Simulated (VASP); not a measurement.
# Lattice of LuNiC2 across functionals and dispersion corrections, part 3 of 4

Which functional gives the lattice of LuNiC2 as experiment finds it, and is a dearer one worth its cost? LASPH is on for some levels and off for others; the table marks which. The start is a computed cell from the Materials Project.

VASP 6.6.1, plane waves and PAW; the level of theory is named at each step.

Still holding for the runs below: The data set Lu_3 holds the 4f electrons frozen in the core, so no f bands or f moments appear.

So far. Step 3 (Relaxation with PBEsol): It ends at 11.13 Å³/atom, -2.0 % from the start, with 0.06 GPa left. The conventional cell has a = 3.405, b = 4.456 and c = 5.870 Å. Step 4 (Relaxation with r2SCAN): It ends at 11.37 Å³/atom, +0.1 % from the start, with 0.05 GPa left. The conventional cell has a = 3.448, b = 4.459 and c = 5.916 Å.

### Step 5. Relaxation with r2SCAN + rVV10

This step: r2SCAN with rVV10, spin-polarised from a ferromagnetic start (one magnetic atom a cell), 4f electrons in the core; plane waves and PAW (Lu_3, Ni, C) (VASP 6.6.1).

LUSE_VDW switches on a nonlocal correlation term for dispersion.

The input, INCAR:

```
SYSTEM = LuNiC2
PREC = Accurate
ENCUT = 560
EDIFF = 1E-06
NELM = 100
ISMEAR = -1
SIGMA = 0.05
LREAL = .FALSE.
ALGO = Normal
METAGGA = R2SCAN
LUSE_VDW = .TRUE.
IVDW_NL = 2
BPARAM = 11.95
CPARAM = 0.0093
LASPH = .TRUE.
NBANDS = 21
ISPIN = 2
MAGMOM = 0 1 0 0
LMAXMIX = 4
LORBIT = 11
LWAVE = .FALSE.
LCHARG = .FALSE.
KPAR = 4
IBRION = 2
NSW = 60
ISIF = 3
EDIFFG = -0.01
```

The input, POSCAR:

```
LuNiC2
1.0
    3.4477031900      0.0000000000      0.0000000000
    0.0000000000      2.2283648400      2.9569991500
    0.0000000000     -2.2283648400      2.9569991500
Lu Ni C
1 1 2
Direct
    0.0000000000      0.9982328700      0.9982328700
    0.5000000000      0.3889052300      0.3889052300
    0.5000000000      0.8530720600      0.5447908500
    0.5000000000      0.5447908500      0.8530720600
```

The input, KPOINTS:

```
Automatic mesh
0
Gamma
8 8 8
0 0 0
```

The projector-augmented-wave data sets are Lu_3, Ni and C (PBE family, release 64).

Command:

```bash
> mpirun -np 4 vasp_std
```

The log of the run:

```text
[banner, memory and clock lines left out]
running    4 mpi-ranks, on    1 nodes
[...]
|                                                                             |
|               ----> ADVICE to this user running VASP <----                  |
|                                                                             |
|     You have switched on vdW-DFT.                                           |
|     This routine was written and supplied by Jiri Klimes. We recommend      |
|     that you carefully read and cite the following publications:            |
|       J. Klimes, D.R. Bowler, A. Michelides                                 |
|          J. Phys.: Cond Matt. 22 022201 (2010)                              |
|       J. Klimes, D.R. Bowler, A. Michelides                                 |
|          Phys. Rev. B. 83, 195131 (2011)                                    |
|     and references therein.                                                 |
|                                                                             |

[...]
Total rVV10 correction in eV:      0.5567939    30.8664564
Total rVV10 correction in eV:      0.5567939    30.8664564
Total rVV10 correction in eV:      0.5567939    30.8664564
Total rVV10 correction in eV:      0.5567838    30.8664564
Total rVV10 correction in eV:      0.5567838    30.8664564
Total rVV10 correction in eV:      0.5567838    30.8664564
Total rVV10 correction in eV:      0.5567838    30.8664564
   1 F= -.71179431E+02 E0= -.71175785E+02  d E =-.711794E+02  mag=    -0.0000
[... from here on, the cycles between the ionic steps are left out ...]
   2 F= -.71180422E+02 E0= -.71176797E+02  d E =-.990378E-03  mag=     0.0000
   3 F= -.71180684E+02 E0= -.71177054E+02  d E =-.125270E-02  mag=    -0.0000
   4 F= -.71180656E+02 E0= -.71177023E+02  d E =-.122459E-02  mag=     0.0000
   5 F= -.71180722E+02 E0= -.71177061E+02  d E =-.662071E-04  mag=     0.0000
   6 F= -.71180817E+02 E0= -.71177168E+02  d E =-.161106E-03  mag=     0.0000
   7 F= -.71180815E+02 E0= -.71177170E+02  d E =-.159560E-03  mag=     0.0000
   8 F= -.71180954E+02 E0= -.71177275E+02  d E =-.138974E-03  mag=    -0.0000
   9 F= -.71180957E+02 E0= -.71177283E+02  d E =-.141796E-03  mag=    -0.0000
  10 F= -.71180953E+02 E0= -.71177284E+02  d E =-.137912E-03  mag=    -0.0000
[...]
reached required accuracy - stopping structural energy minimisation
```

Wall time 21 min (4 MPI ranks of AMD EPYC 7R13 (Zen 3), shared host); peak memory 1.8 GiB; 85 min of CPU time.

Parts of OUTCAR (step 5):

```text
  Total       -0.0055807     -0.0060988      0.0193130      0.0000000      0.0000000      0.0000000
  in kB       -0.1981893     -0.2165881      0.6858624      0.0000000      0.0000000      0.0000000
  external PRESSURE =       0.0903617 kB  Pullay stress =       0.0000000 kB

 POSITION                                       TOTAL-FORCE (eV/Angst)
 -----------------------------------------------------------------------------------
      0.00000      0.00000      5.89430         0.000000      0.000000      0.002292
      1.71571      0.00000      2.29552         0.000000      0.000000     -0.006473
      1.71571      0.68704      4.12671         0.000000     -0.001020      0.002091
      1.71571     -0.68704      4.12671         0.000000      0.001020      0.002091
 -----------------------------------------------------------------------------------
    total drift:                                0.000000      0.000000     -0.016178

  FREE ENERGIE OF THE ION-ELECTRON SYSTEM (eV)
  ---------------------------------------------------
  free  energy   TOTEN  =       -71.1809533692 eV

  energy  without entropy=      -71.1736139673  energy(sigma->0) =      -71.17728367

 magnetization (x)
# of ion       s       p       d       tot
------------------------------------------
    1        0.000   0.000   0.000   0.000
    2        0.000  -0.000  -0.000  -0.000
    3       -0.000  -0.000   0.000  -0.000
    4       -0.000  -0.000   0.000  -0.000
--------------------------------------------------
tot          0.000  -0.000   0.000   0.000

[... 2 parts as in an earlier step ...]

[... 2 further parts left out ...]
[key lines of the parts left out:]
E-fermi :   7.0303
```

Relaxation path:

```csv
step,energy less that of the first step (eV),largest force (eV/Å),pressure (GPa),volume (Å³)
1,0.0000,0.0340,-0.98,45.44
2,-0.0010,0.0453,0.90,44.98
3,-0.0013,0.0359,0.35,45.11
4,-0.0012,0.0327,0.06,45.17
5,-0.0013,0.1338,-0.16,45.14
6,-0.0014,0.0690,-0.09,45.15
7,-0.0014,0.0473,-0.09,45.16
8,-0.0015,0.0183,0.10,45.10
9,-0.0015,0.0102,0.03,45.11
10,-0.0015,0.0065,0.01,45.12
```

```csv
"conventional cell, symmetrised",before,after,change
a (Å),3.448,3.431,-0.5 %
b (Å),4.457,4.454,-0.1 %
c (Å),5.914,5.904,-0.2 %
volume (Å³/atom),11.36,11.28,-0.7 %
```

Final coordinates:

```cif
data_structure
_symmetry_space_group_name_H-M 'P 1'
_symmetry_Int_Tables_number 1
_cell_length_a 3.4314
_cell_length_b 3.6978
_cell_length_c 3.6978
_cell_angle_alpha 74.056
_cell_angle_beta 90.000
_cell_angle_gamma 90.000
_cell_volume 45.12
loop_
_atom_site_label
_atom_site_type_symbol
_atom_site_fract_x
_atom_site_fract_y
_atom_site_fract_z
_atom_site_occupancy
Lu1 Lu 0.00000 0.99832 0.99832 1
Ni2 Ni 0.50000 0.38879 0.38879 1
C3 C 0.50000 0.85321 0.54468 1
C4 C 0.50000 0.54468 0.85321 1
```

It ends at 11.28 Å³/atom, -0.7 % from the start, with 0.01 GPa left. The conventional cell has a = 3.431, b = 4.454 and c = 5.904 Å. Against plain r2SCAN, the dispersion term moves a by -0.5 %, b by -0.1 % and c by -0.2 %.

### Step 6. Relaxation with optB88-vdW

This step: optB88-vdW, spin-polarised from a ferromagnetic start (one magnetic atom a cell), 4f electrons in the core; plane waves and PAW (Lu_3, Ni, C) (VASP 6.6.1).

optB88-vdW pairs nonlocal correlation with a B88-type exchange refitted to the binding of molecular dimers.

INCAR, as its differences from that of step 5:

```diff
@@ -9,7 +9,7 @@
 ALGO = Normal
-METAGGA = R2SCAN
+GGA = BO
+AGGAC = 0
 LUSE_VDW = .TRUE.
-IVDW_NL = 2
-BPARAM = 11.95
-CPARAM = 0.0093
+PARAM1 = 0.1833333333
+PARAM2 = 0.22
 LASPH = .TRUE.
```

POSCAR is that of step 5.

KPOINTS is that of step 5.

Command:

```bash
> mpirun -np 4 vasp_std
```

The log of the run:

```text
[banner, memory and clock lines left out]
running    4 mpi-ranks, on    1 nodes
[...]
[... a notice as in an earlier step ...]

 [... a notice as in an earlier step ...]

 LDA part: xc-table for (Slater+PW92), standard interpolation
 POSCAR, INCAR and KPOINTS ok, starting setup
[...]
entering main loop
       N       E                     dE             d eps       ncg     rms          rms(c)
DAV:   1     0.145738187212E+03    0.14574E+03   -0.12997E+04 13019   0.165E+03
DAV:   2    -0.153999755878E+02   -0.16114E+03   -0.15321E+03 14265   0.538E+02
DAV:   3    -0.275891883430E+02   -0.12189E+02   -0.11944E+02 14766   0.118E+02
DAV:   4    -0.278829665597E+02   -0.29378E+00   -0.29233E+00 13355   0.135E+01
[...]
DAV:  15    -0.221863092819E+02    0.11055E-04   -0.39694E-05 12443   0.874E-02    0.186E-02
DAV:  16    -0.221863081065E+02    0.11755E-05   -0.87527E-06  9613   0.324E-02    0.458E-03
DAV:  17    -0.221863082347E+02   -0.12822E-06   -0.95754E-07  5419   0.200E-02
   1 F= -.22186308E+02 E0= -.22182119E+02  d E =-.221863E+02  mag=     0.0000
[... from here on, the cycles between the ionic steps are left out ...]
   2 F= -.22187620E+02 E0= -.22183176E+02  d E =-.131151E-02  mag=     0.0000
   3 F= -.22194746E+02 E0= -.22190427E+02  d E =-.843791E-02  mag=     0.0000
   4 F= -.22192364E+02 E0= -.22187990E+02  d E =0.238242E-02  mag=     0.0000
   5 F= -.22195454E+02 E0= -.22191120E+02  d E =-.707978E-03  mag=     0.0000
   6 F= -.22195742E+02 E0= -.22191392E+02  d E =-.287608E-03  mag=    -0.0000
   7 F= -.22195750E+02 E0= -.22191397E+02  d E =-.295753E-03  mag=    -0.0000
   8 F= -.22195845E+02 E0= -.22191457E+02  d E =-.949536E-04  mag=     0.0000
   9 F= -.22195850E+02 E0= -.22191452E+02  d E =-.997111E-04  mag=    -0.0000
[...]
reached required accuracy - stopping structural energy minimisation
```

It took 7.2 min on 4 MPI ranks; peak memory 2 GiB.

OUTCAR, selected parts (step 6):

```text
  Total        0.0139676     -0.0295249     -0.0232469      0.0000000      0.0000000      0.0000000
  in kB        0.4855287     -1.0263177     -0.8080856      0.0000000      0.0000000      0.0000000
  external PRESSURE =      -0.4496249 kB  Pullay stress =       0.0000000 kB

 POSITION                                       TOTAL-FORCE (eV/Angst)
 -----------------------------------------------------------------------------------
      0.00000      0.00000      5.96465         0.000000     -0.000000      0.005096
      1.72235      0.00000      2.31193         0.000000     -0.000000      0.008539
      1.72235      0.68561      4.17120         0.000000     -0.007134     -0.006818
      1.72235     -0.68561      4.17120         0.000000      0.007134     -0.006818
 -----------------------------------------------------------------------------------
    total drift:                                0.000000     -0.000000     -0.000695

  FREE ENERGIE OF THE ION-ELECTRON SYSTEM (eV)
  ---------------------------------------------------
  free  energy   TOTEN  =       -22.1958495829 eV

  energy  without entropy=      -22.1870537274  energy(sigma->0) =      -22.19145166

 magnetization (x)
# of ion       s       p       d       tot
------------------------------------------
    1       -0.000  -0.000   0.000   0.000
    2       -0.000  -0.000   0.000   0.000
    3        0.000   0.000   0.000   0.000
    4        0.000   0.000   0.000   0.000
--------------------------------------------------
tot         -0.000   0.000   0.000   0.000

[... 2 parts as in an earlier step ...]

[... 2 further parts left out ...]
[key lines of the parts left out:]
E-fermi :   6.7624
```

It ends at 11.52 Å³/atom, +1.4 % from the start, with -0.04 GPa left. The conventional cell has a = 3.445, b = 4.485 and c = 5.967 Å.

### Step 7. Relaxation with SCAN

This step: SCAN, spin-polarised from a ferromagnetic start (one magnetic atom a cell), 4f electrons in the core; plane waves and PAW (Lu_3, Ni, C) (VASP 6.6.1).

SCAN adds the kinetic-energy density; it is numerically more delicate than r2SCAN.

INCAR, as its differences from that of step 6:

```diff
@@ -9,7 +9,3 @@
 ALGO = Normal
-GGA = BO
-AGGAC = 0
-LUSE_VDW = .TRUE.
-PARAM1 = 0.1833333333
-PARAM2 = 0.22
+METAGGA = SCAN
 LASPH = .TRUE.
```

POSCAR is that of step 6.

KPOINTS is that of step 6.

Command:

```bash
> mpirun -np 4 vasp_std
```

The log of the run:

```text
[... set-up lines as in an earlier step ...]
 entering main loop
       N       E                     dE             d eps       ncg     rms          rms(c)
DAV:   1     0.733740207352E+02    0.73374E+02   -0.13214E+04 12528   0.170E+03
DAV:   2    -0.903311499721E+02   -0.16371E+03   -0.15584E+03 14163   0.538E+02
DAV:   3    -0.102561292363E+03   -0.12230E+02   -0.11978E+02 14729   0.125E+02
DAV:   4    -0.102863528928E+03   -0.30224E+00   -0.30084E+00 13228   0.138E+01
[...]
DAV:  18    -0.933352935978E+02   -0.17982E-05   -0.71161E-07  5359   0.127E-02    0.186E-03
DAV:  19    -0.933352946292E+02   -0.10314E-05   -0.24890E-07  5275   0.114E-02    0.118E-03
DAV:  20    -0.933352940294E+02    0.59981E-06   -0.18671E-07  4850   0.798E-03
   1 F= -.93335294E+02 E0= -.93331714E+02  d E =-.933353E+02  mag=     0.0000
[... from here on, the cycles between the ionic steps are left out ...]
   2 F= -.93323105E+02 E0= -.93319638E+02  d E =0.121890E-01  mag=     0.0000
   3 F= -.93338479E+02 E0= -.93334923E+02  d E =-.318524E-02  mag=     0.0000
   4 F= -.93338457E+02 E0= -.93334897E+02  d E =-.316262E-02  mag=    -0.0000
   5 F= -.93339149E+02 E0= -.93335587E+02  d E =-.692701E-03  mag=    -0.0000
   6 F= -.93339451E+02 E0= -.93335889E+02  d E =-.994357E-03  mag=    -0.0000
   7 F= -.93339408E+02 E0= -.93335847E+02  d E =-.951809E-03  mag=     0.0000
   8 F= -.93339623E+02 E0= -.93336034E+02  d E =-.214057E-03  mag=    -0.0000
   9 F= -.93339666E+02 E0= -.93336059E+02  d E =-.258023E-03  mag=     0.0000
  10 F= -.93339470E+02 E0= -.93335848E+02  d E =0.196055E-03  mag=    -0.0000
  11 F= -.93339643E+02 E0= -.93336031E+02  d E =0.233135E-04  mag=    -0.0000
[...]
reached required accuracy - stopping structural energy minimisation
```

Run time: 24 min. Hardware: 4 MPI ranks; peak memory 1.3 GiB.

OUTCAR, selected parts (step 7):

```text
  Total        0.0207996     -0.0107770      0.0182522      0.0000000      0.0000000      0.0000000
  in kB        0.7410547     -0.3839668      0.6502959      0.0000000      0.0000000      0.0000000
  external PRESSURE =       0.3357946 kB  Pullay stress =       0.0000000 kB

 POSITION                                       TOTAL-FORCE (eV/Angst)
 -----------------------------------------------------------------------------------
      0.00000      0.00000      5.90555         0.000000      0.000000      0.000782
      1.71599      0.00000      2.30059         0.000000      0.000000     -0.003011
      1.71599      0.68380      4.12974         0.000000     -0.007245      0.001114
      1.71599     -0.68380      4.12974         0.000000      0.007245      0.001114
 -----------------------------------------------------------------------------------
    total drift:                                0.000000      0.000000      0.097469

  FREE ENERGIE OF THE ION-ELECTRON SYSTEM (eV)
  ---------------------------------------------------
  free  energy   TOTEN  =       -93.3396431706 eV

  energy  without entropy=      -93.3324188603  energy(sigma->0) =      -93.33603102

 magnetization (x)
# of ion       s       p       d       tot
------------------------------------------
    1       -0.000   0.000   0.000   0.000
    2        0.000   0.000  -0.000  -0.000
    3       -0.000  -0.000   0.000  -0.000
    4       -0.000  -0.000   0.000  -0.000
--------------------------------------------------
tot         -0.000  -0.000   0.000   0.000

[... 2 parts as in an earlier step ...]

[... 2 further parts left out ...]
[key lines of the parts left out:]
E-fermi :   6.9899
```

It ends at 11.24 Å³/atom, -1.0 % from the start, with 0.03 GPa left. The conventional cell has a = 3.432, b = 4.432 and c = 5.912 Å.

### Step 8. Relaxation with r2SCAN + D4

This step: r2SCAN with D4, spin-polarised from a ferromagnetic start (one magnetic atom a cell), 4f electrons in the core; plane waves and PAW (Lu_3, Ni, C) (VASP 6.6.1).

A dispersion term adds the long-range attraction that semilocal functionals lack. D4 lets the coefficients depend on atomic charges too.

INCAR, as its differences from that of step 7:

```diff
@@ -9,3 +9,8 @@
 ALGO = Normal
-METAGGA = SCAN
+METAGGA = R2SCAN
+IVDW = 13
+VDW_S6 = 1
+VDW_S8 = 0.6018749
+VDW_A1 = 0.51559235
+VDW_A2 = 5.77342911
 LASPH = .TRUE.
```

POSCAR is that of step 7.

KPOINTS is that of step 7.

Command:

```bash
> mpirun -np 4 vasp_std
```

The log of the run:

```text
[... set-up lines as in an earlier step ...]
 entering main loop
       N       E                     dE             d eps       ncg     rms          rms(c)
[... 16 cycles as in an earlier step ...]
   1 F= -.72140740E+02 E0= -.72137090E+02  d E =-.721407E+02  mag=    -0.0000
[... from here on, the cycles between the ionic steps are left out ...]
   2 F= -.72141045E+02 E0= -.72137430E+02  d E =-.304644E-03  mag=    -0.0000
   3 F= -.72142051E+02 E0= -.72138421E+02  d E =-.131047E-02  mag=     0.0000
   4 F= -.72142039E+02 E0= -.72138406E+02  d E =-.129863E-02  mag=    -0.0000
   5 F= -.72141860E+02 E0= -.72138215E+02  d E =0.179460E-03  mag=    -0.0000
   6 F= -.72142343E+02 E0= -.72138706E+02  d E =-.303704E-03  mag=    -0.0000
   7 F= -.72142337E+02 E0= -.72138701E+02  d E =-.298230E-03  mag=     0.0000
   8 F= -.72142481E+02 E0= -.72138823E+02  d E =-.143374E-03  mag=    -0.0000
 trial-energy change:   -0.000143  1 .order   -0.000104   -0.000181   -0.000027
 step:   0.8333(harm=  0.9182)  dis= 0.00056  next Energy=   -72.142482 (dE=-0.144E-03)
 reached required accuracy - stopping structural energy minimisation
```

Run time: 17 min. Hardware: 4 MPI ranks; peak memory 1.3 GiB; 66 min of CPU time.

From OUTCAR (step 8):

```text
  Edisp (eV):   -0.40718

  Total      -0.01379     0.02738     0.03067     0.00000     0.00000     0.00000
  in kB      -0.49011     0.97289     1.09005     0.00000     0.00000     0.00000
  external pressure =        0.52 kB  Pullay stress =        0.00 kB

 POSITION                                       TOTAL-FORCE (eV/Angst)
 -----------------------------------------------------------------------------------
      0.00000      0.00000      5.89047         0.000000      0.000000     -0.000723
      1.71629      0.00000      2.29452         0.000000      0.000000     -0.005235
      1.71629      0.68644      4.12485         0.000000      0.003150      0.002979
      1.71629     -0.68644      4.12485         0.000000     -0.003150      0.002979
 -----------------------------------------------------------------------------------
    total drift:                                0.000000      0.000000     -0.015937

  FREE ENERGIE OF THE ION-ELECTRON SYSTEM (eV)
  ---------------------------------------------------
  free  energy   TOTEN  =       -72.1424806666 eV

  energy  without entropy=      -72.1351662633  energy(sigma->0) =      -72.13882346

 magnetization (x)
# of ion       s       p       d       tot
------------------------------------------
    1       -0.000   0.000   0.000   0.000
    2        0.000   0.000  -0.000   0.000
    3       -0.000  -0.000   0.000  -0.000
    4       -0.000  -0.000   0.000  -0.000
--------------------------------------------------
tot         -0.000  -0.000   0.000   0.000

[... 2 parts as in an earlier step ...]

[... 2 further parts left out ...]
[key lines of the parts left out:]
E-fermi :   7.0565
```

Dispersion corrections of this kind ignore metallic screening and tend to overbind metals.

It ends at 11.27 Å³/atom, -0.8 % from the start, with 0.05 GPa left. The conventional cell has a = 3.433, b = 4.452 and c = 5.901 Å. Against plain r2SCAN, the dispersion term moves a by -0.5 %, b by -0.2 % and c by -0.2 %.

(Part 3 of 4 ends here.)

[Lines on the potential files, build, host, timing and source positions are cut from VASP's logs without a mark.]

[Logs are printed without paths, hosts, clocks, repeated set-up lines and the standing remarks that a program may print on its own settings, such as how far it seeks lower states.]

[Hosts, paths, dates, database ids (printed as entryN), source tags and the programs' standing remarks are cut or masked in the printed files.]

[A measured line is paired with the nearest computed mode of its activity, which favours agreement.]

[In band tables of VASP the shares of atoms and orbitals are scaled to a sum of 1 inside the atoms' spheres.]
